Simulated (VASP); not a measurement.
# ScPt (Pm-3m) in VASP: notebook

Runs on ScPt. Level: r2SCAN. Tasks: relaxation of the atoms.

Everything below comes from runs of VASP 6.6.1. Logs are shortened: lines on timing, memory, paths and dates and some standing lists are left out, and cuts for length are marked.

## 1. The cell of the first run

It takes space group Pm-3m (No. 221, cubic). The conventional cell has a = 3.287 Å, b = 3.287 Å, c = 3.287 Å, α = 90.00°, β = 90.00°, γ = 90.00°. Within 3.8 Å of Sc (site symmetry m-3m) lie 8 Pt at 2.85 Å and 6 Sc at 3.29 Å. Within 3.8 Å of Pt (site symmetry m-3m) lie 8 Sc at 2.85 Å and 6 Pt at 3.29 Å.

## 2. Relaxation of the atoms, r2SCAN

Input file POSCAR:

```
ScPt
1.0
    3.2870227600      0.0000000000      0.0000000000
    0.0000000000      3.2870227600      0.0000000000
    0.0000000000      0.0000000000      3.2870227600
Sc Pt
1 1
Direct
    0.5000000000      0.5000000000      0.5000000000
    0.0000000000      0.0000000000      0.0000000000
```

Input file INCAR.step1:

```
  ALGO = Normal
  EDIFF = 1E-4
  ENCUT = 520
  GGA = PE
  ISMEAR = -1
  LASPH = True
  LCHARG = False
  LREAL = False
  LWAVE = True
  NELM = 100
  PREC = Accurate
  SIGMA = 0.1
```

Input file INCAR.step2:

```
  ALGO = Normal
  EDIFF = 1E-7
  EDIFFG = -0.01
  ENCUT = 520
  IBRION = 2
  ISIF = 2
  ISMEAR = -1
  ISTART = 1
  LASPH = True
  LCHARG = False
  LMIXTAU = True
  LREAL = False
  LWAVE = False
  METAGGA = R2SCAN
  NELM = 100
  NSW = 50
  PREC = Accurate
  SIGMA = 0.1
```

Input file KPOINTS:

```
k-points
0
Gamma
  10 10 10
```

Potentials or basis: VASP PAW PBE potentials, release 64 (Sc_sv, Pt).

Launch:

```
$ cat potpaw_PBE.64/Sc_sv/POTCAR potpaw_PBE.64/Pt/POTCAR > POTCAR
$ cp INCAR.step1 INCAR
$ mpirun -np 1 vasp_std > vasp.out
$ cp INCAR.step2 INCAR
$ mpirun -np 1 vasp_std > vasp.out
```

OUTCAR:

```text
EDIFF = 1E-7
   EDIFFG = -0.01
   ENCUT = 520
   IBRION = 2
   ISIF = 2
   ISMEAR = -1
   ISTART = 1
   LASPH = True
   LREAL = False
   METAGGA = R2SCAN
   NELM = 100
   NSW = 50
   PREC = Accurate

 ion  position               nearest neighbor table
   1  0.500  0.500  0.500-   2 2.85   2 2.85   2 2.85   2 2.85   2 2.85   2 2.85   2 2.85   2 2.85

   2  0.000  0.000  0.000-   1 2.85   1 2.85   1 2.85   1 2.85   1 2.85   1 2.85   1 2.85   1 2.85

  LATTYP: Found a simple cubic cell.
 ALAT       =     3.2870227600

  Lattice vectors:

 A1 = (   3.2870227600,   0.0000000000,   0.0000000000)
 A2 = (   0.0000000000,   3.2870227600,   0.0000000000)
 A3 = (   0.0000000000,   0.0000000000,   3.2870227600)

Analysis of symmetry for initial positions (statically):
=====================================================================
 Subroutine PRICEL returns:
 Original cell was already a primitive cell.

 Routine SETGRP: Setting up the symmetry group for a
 simple cubic supercell.

 Subroutine GETGRP returns: Found 48 space group operations
 (whereof 48 operations were pure point group operations)
 out of a pool of 48 trial point group operations.

The static configuration has the point symmetry O_h .

Analysis of symmetry for dynamics (positions and initial velocities):
=====================================================================
 Subroutine PRICEL returns:
 Original cell was already a primitive cell.

 Routine SETGRP: Setting up the symmetry group for a
 simple cubic supercell.

 Subroutine GETGRP returns: Found 48 space group operations
 (whereof 48 operations were pure point group operations)
 out of a pool of 48 trial point group operations.

The dynamic configuration has the point symmetry O_h .

 Subroutine INISYM returns: Found 48 space group operations
 (whereof 48 operations are pure point group operations),
 and found     1 'primitive' translations

----------------------------------------------------------------------------------------

                                     Primitive cell

  volume of cell :      35.5147

  direct lattice vectors                    reciprocal lattice vectors
     3.287022760  0.000000000  0.000000000     0.304226674  0.000000000  0.000000000
     0.000000000  3.287022760  0.000000000     0.000000000  0.304226674  0.000000000
     0.000000000  0.000000000  3.287022760     0.000000000  0.000000000  0.304226674

  length of vectors
     3.287022760  3.287022760  3.287022760     0.304226674  0.304226674  0.304226674

  position of ions in fractional coordinates (direct lattice)
     0.500000000  0.500000000  0.500000000
     0.000000000  0.000000000  0.000000000

  ion indices of the primitive-cell ions
   primitive index   ion index
                 1           1
                 2           2

----------------------------------------------------------------------------------------

 KPOINTS: k-points

Automatic generation of k-mesh.
 Grid dimensions read from file:
 generate k-points for:   10   10   10

 Generating k-lattice:

  Cartesian coordinates                     Fractional coordinates (reciprocal lattice)
     0.030422667  0.000000000  0.000000000     0.100000000  0.000000000  0.000000000
     0.000000000  0.030422667  0.000000000     0.000000000  0.100000000  0.000000000
     0.000000000  0.000000000  0.030422667     0.000000000  0.000000000  0.100000000

  Length of vectors
     0.030422667  0.030422667  0.030422667

  Shift w.r.t. Gamma in fractional coordinates (k-lattice)
     0.000000000  0.000000000  0.000000000

 Subroutine IBZKPT returns following result:
 ===========================================

 Found     56 irreducible k-points:

 Following reciprocal coordinates:
            Coordinates               Weight
  0.000000  0.000000  0.000000      1.000000
  0.100000  0.000000  0.000000      6.000000
  0.200000  0.000000  0.000000      6.000000
  0.300000  0.000000  0.000000      6.000000
  0.400000  0.000000  0.000000      6.000000
  0.500000  0.000000  0.000000      3.000000
[... 16 lines left out ...]
  0.200000  0.100000  0.100000     24.000000
  0.300000  0.100000  0.100000     24.000000
 [... further k-points ...]
   k-points           NKPTS =     56   k-points in BZ     NKDIM =     56   number of bands    NBANDS=     14
   number of dos      NEDOS =    301   number of ions     NIONS =      2
   total plane-waves  NPLWV =  13824
   dimension x,y,z NGX =    24 NGY =   24 NGZ =   24
   dimension x,y,z NGXF=    48 NGYF=   48 NGZF=   48
   ions per type =               1   1
   NGX,Y,Z   is equivalent  to a cutoff of  12.14, 12.14, 12.14 a.u.
   NGXF,Y,Z  is equivalent  to a cutoff of  24.28, 24.28, 24.28 a.u.
 SYSTEM =  unknown system
   PREC   = accura    normal or accurate (medium, high low for compatibility)
   ISTART =      1    job   : 0-new  1-cont  2-samecut
   ICHARG =      0    charge: 1-file 2-atom 10-const
   ISPIN  =      1    spin polarized calculation?
   LNONCOLLINEAR =      F non collinear calculations
   LSORBIT =      F    spin-orbit coupling
   LASPH  =      T    aspherical Exc in radial PAW
   ENCUT  =  520.0 eV  38.22 Ry    6.18 a.u.   6.11  6.11  6.11*2*pi/ulx,y,z
   NELM   =    100;   NELMIN=  2; NELMDL=  0     # of ELM steps
   EDIFF  = 0.1E-06   stopping-criterion for ELM
   LREAL  =      F    real-space projection
   EDIFFG = -.1E-01   stopping-criterion for IOM
   NSW    =     50    number of steps for IOM
   IBRION =      2    ionic relax: 0-MD 1-quasi-New 2-CG
   NFREE  =      1    steps in history (QN), initial steepest desc. (CG)
   ISIF   =      2    stress and relaxation
   ISYM   =      2    0-nonsym 1-usesym 2-fastsym
   POTIM  = 0.5000    time-step for ionic-motion
   TEBEG  =    0.0;   TEEND  =   0.0 temperature during run
   PSTRESS=    0.0 pullay stress
   NELECT =      21.0000    total number of electrons
   NUPDOWN=      -1.0000    fix difference up-down
   EMIN   =  10.00;   EMAX   =-10.00  energy-range for DOS
   EFERMI =   0.00;   METHOD = LEGACY
   ISMEAR =    -1;   SIGMA  =   0.10  broadening in eV -4-tet -1-fermi 0-gaus
   EFERMI_NEDOS =   21; number of points for ismear=-14 and -15
   IALGO  =     38    algorithm
   IMIX   =      4    mixing-type and parameters
     AMIX     =   0.40;   BMIX     =  1.00
     AMIX_MAG =   1.60;   BMIX_MAG =  1.00
  volume/ion in A,a.u.               =      17.76       119.83
  Fermi-wavevector in a.u.,A,eV,Ry     =   1.374080  2.596634 25.689088  1.888095
  Thomas-Fermi vector in A             =   2.499539
   LORBIT       =      0    0 simple, 1 ext, 2 COOP (PROOUT), +10 PAW based schemes
   METAGGA = R2SCAN    functional components
   LHFCALC =     F    Hartree Fock is set to
   AEXX    =    0.0000 exact exchange contribution
   IVDW    =     0    specifies the selected vdW correction
   LEPSILON=     F    determine dielectric tensor
   LRPA    =     F    only Hartree local field effects (RPA)
 conjugate gradient relaxation of ions
 non-spin polarized calculation
  energy-cutoff  :      520.00
  volume of cell :       35.51
 maximum number of plane-waves:       976
   NGX = 13   NGY = 13   NGZ = 13

 number of electron      20.9999993 magnetization

 Free energy of the ion-electron system (eV)
  ---------------------------------------------------
  ext. energy  EPLUGINS =         0.00000000
  ---------------------------------------------------
  free energy    TOTEN  =       -65.50671660 eV

  energy without entropy =      -65.45905141  energy(sigma->0) =      -65.48288400

 E-fermi :   7.8800     XC(G=0): -12.8239

 val. band max:        7.8154203245   @ k =   0.5000   0.5000   0.1000
 cond. band min:       7.8869788535   @ k =   0.5000   0.4000   0.3000
 fundamental gap:      0.0715585290
 Fermi energy:         7.8799687329

 k-point     1 :       0.0000    0.0000    0.0000
  band No.  band energies     occupation
      1     -44.2026      2.00000
      2     -21.7601      2.00000
      3     -21.7601      2.00000
      4     -21.7601      2.00000
      5      -0.6086      2.00000
      6       2.4652      2.00000
      7       2.4652      2.00000
      8       4.8874      2.00000
      9       4.8874      2.00000
     10       4.8874      2.00000
     11       9.5251      0.00000
     12       9.5251      0.00000
     13      11.4457      0.00000
     14      11.4457      0.00000

 k-point     2 :       0.1000    0.0000    0.0000
  band No.  band energies     occupation
      1     -44.2006      2.00000
      2     -21.7821      2.00000
      3     -21.7590      2.00000
      4     -21.7590      2.00000
      5      -0.4212      2.00000
      6       2.5305      2.00000
      7       2.5818      2.00000
      8       4.8430      2.00000
      9       4.8430      2.00000
     10       4.9215      2.00000
     11       9.3885      0.00000
     12       9.5493      0.00000
     13      11.0743      0.00000
     14      11.0743      0.00000

 k-point     3 :       0.2000    0.0000    0.0000
  band No.  band energies     occupation
      1     -44.1955      2.00000
      2     -21.8394      2.00000
      3     -21.7560      2.00000
      4     -21.7560      2.00000
      5       0.1111      2.00000
      6       2.7127      2.00000
      7       2.9100      2.00000
      8       4.7299      2.00000
      9       4.7299      2.00000
     10       5.0135      2.00000
     11       9.0230      0.00002
     12       9.4866      0.00000
     13      10.3647      0.00000
     14      10.3647      0.00000
[... 324 lines left out ...]
 k-point    23 :       0.2000    0.1000    0.1000
  band No.  band energies     occupation
      1     -44.1918      2.00000
      2     -21.8354      2.00000
      3     -21.7761      2.00000
      4     -21.7735      2.00000
      5       0.4481      2.00000
      6       2.8922      2.00000
      7       3.0585      2.00000
      8       4.5850      2.00000
      9       4.5938      2.00000
     10       4.9463      2.00000
     11       9.1616      0.00001
     12       9.4009      0.00000
     13       9.8054      0.00000
     14      10.3360      0.00000

 k-point    24 :       0.3000    0.1000    0.1000
  band No.  band energies     occupation
      1     -44.1855      2.00000
      2     -21.9032      2.00000
      3     -21.7703      2.00000
      4     -21.7698      2.00000
      5       1.1659      2.00000
      6       3.1127      2.00000
      7       3.4951      2.00000
      8       4.4315      2.00000
      9       4.4841      2.00000
     10       4.9291      2.00000
     11       8.7965      0.00021
     12       8.8261      0.00016
     13       9.6972      0.00000
     14       9.7769      0.00000

 [... further k-points ...]

------------------------ aborting loop because EDIFF is reached ----------------------------------------

  FORCE on cell =-STRESS in cart. coord.  units (eV):
  Direction    XX          YY          ZZ          XY          YZ          ZX
  --------------------------------------------------------------------------------------
  -------------------------------------------------------------------------------------
  Total        0.1104574      0.1104574      0.1104574     -0.0000000     -0.0000000      0.0000000
  in kB        4.9830720      4.9830720      4.9830720     -0.0000000     -0.0000000      0.0000000
  external PRESSURE =       4.9830720 kB  Pullay stress =       0.0000000 kB

 VOLUME and BASIS-vectors are now :
 -----------------------------------------------------------------------------
  energy-cutoff  :      520.00
  volume of cell :       35.51
      direct lattice vectors                 reciprocal lattice vectors
     3.287022760  0.000000000  0.000000000     0.304226674  0.000000000  0.000000000
     0.000000000  3.287022760  0.000000000     0.000000000  0.304226674  0.000000000
     0.000000000  0.000000000  3.287022760     0.000000000  0.000000000  0.304226674

 POSITION                                       TOTAL-FORCE (eV/Angst)
 -----------------------------------------------------------------------------------
      1.64351      1.64351      1.64351         0.000000      0.000000      0.000000
      0.00000      0.00000      0.00000         0.000000      0.000000      0.000000
 -----------------------------------------------------------------------------------
    total drift:                                0.000000      0.000000     -0.000000

  FREE ENERGIE OF THE ION-ELECTRON SYSTEM (eV)
  ---------------------------------------------------
  free  energy   TOTEN  =       -65.5067166000 eV

  energy  without entropy=      -65.4590514074  energy(sigma->0) =      -65.48288400

 reached required accuracy - stopping structural energy minimisation
```

Run time: 2 min. Hardware: 1 thread of Intel Xeon 8259CL, shared host; peak memory 0.17 GiB.

Results:

```yaml
Free_energy: -65.5067 eV
Pressure_after_relaxing: 0.5 GPa
Band_gap_on_the_k_mesh: zero (an odd number of electrons rules out a gap without spin polarisation)
```

Final structure:
```
Sc Pt
1.0
     3.28702    0.00000    0.00000
     0.00000    3.28702    0.00000
     0.00000    0.00000    3.28702
Sc Pt
1 1
Direct
  0.50000 0.50000 0.50000
  0.00000 0.00000 0.00000
```

Caveat: the relaxation stopped at its first step, so nothing moved; the PAW data sets were made with another functional, which shifts forces and pressure a little; spin-orbit coupling is left out, which moves the levels of the heavy elements.

## 3. Relaxation of the atoms, r2SCAN

This run uses another cell than the first one, of 18.11 Å³/atom.

Input file POSCAR:

```
ScPt
1.0
    3.3087917600      0.0000000000      0.0000000000
    0.0000000000      3.3087917600      0.0000000000
    0.0000000000      0.0000000000      3.3087917600
Sc Pt
1 1
Direct
    0.5000000000      0.5000000000      0.5000000000
    0.0000000000      0.0000000000      0.0000000000
```

Input file INCAR.step1:

```
PREC     = Accurate       # precision mode
ENCUT    = 520            # plane-wave cutoff, eV
ISMEAR   = -1             # smearing method
SIGMA    = 0.1            # smearing width, eV
LREAL    = F              # projectors in reciprocal space
LASPH    = T              # aspherical terms in the spheres
NELM     = 80             # most SCF steps
GGA      = PE             # functional
ALGO     = Normal         # electronic algorithm
EDIFF    = 1E-4           # SCF threshold, eV
LWAVE    = T              # write WAVECAR
LCHARG   = F              # write CHGCAR
```

Input file INCAR.step2:

```
PREC     = Accurate       # precision mode
ENCUT    = 520            # plane-wave cutoff, eV
EDIFF    = 1E-6           # SCF threshold, eV
ISMEAR   = -1             # smearing method
SIGMA    = 0.1            # smearing width, eV
LREAL    = F              # projectors in reciprocal space
LASPH    = T              # aspherical terms in the spheres
NELM     = 80             # most SCF steps
ALGO     = Normal         # electronic algorithm
ISIF     = 2              # what is computed and relaxed
LWAVE    = F              # write WAVECAR
LCHARG   = F              # write CHGCAR
METAGGA  = R2SCAN         # meta-GGA
LMIXTAU  = T            
IBRION   = 2              # ionic algorithm
NSW      = 50             # ionic steps
EDIFFG   = -0.01          # ionic threshold
ISTART   = 1
```

Input file KPOINTS:

```
regular mesh
0
Gamma
  10 10 10
```

Potentials or basis: VASP PAW PBE potentials, release 64 (Sc_sv, Pt).

Launch:

```
$ cat potpaw_PBE.64/Sc_sv/POTCAR potpaw_PBE.64/Pt/POTCAR > POTCAR
$ cp INCAR.step1 INCAR
$ mpirun -np 1 vasp_std > vasp.out
$ cp INCAR.step2 INCAR
$ mpirun -np 1 vasp_std > vasp.out
```

Run time: 3 min. Hardware: 1 thread of Intel Xeon 8259CL, shared host; peak memory 0.19 GiB.

Results (log left out):

```yaml
Free_energy: -65.5028 eV
Pressure_after_relaxing: -2.4 GPa
Band_gap_on_the_k_mesh: zero (an odd number of electrons rules out a gap without spin polarisation)
```

Final structure:
```
Sc Pt
1.0
     3.30879    0.00000    0.00000
     0.00000    3.30879    0.00000
     0.00000    0.00000    3.30879
Sc Pt
1 1
Direct
  0.50000 0.50000 0.50000
  0.00000 0.00000 0.00000
```

Levels at points of the mesh, in eV from the Fermi level:
```tsv
k point	band 8	band 9	band 10	band 11	band 12	band 13
(0.00, 0.00, 0.00)	-2.92	-2.92	-2.92	1.62	1.62	3.49
(0.50, 0.00, 0.00)	-3.35	-3.35	-2.55	-1.01	0.14	1.28
(0.50, 0.50, 0.00)	-3.96	-1.66	-0.86	0.18	0.18	2.10
(0.50, 0.50, 0.50)	-1.61	-1.61	-1.40	-1.40	-1.40	2.98
```

Caveat: the relaxation stopped at its first step, so nothing moved; the PAW data sets were made with another functional, which shifts forces and pressure a little; spin-orbit coupling is left out, which moves the levels of the heavy elements.

The gap in the log of VASP goes by the Fermi energy; the results here count the filled bands.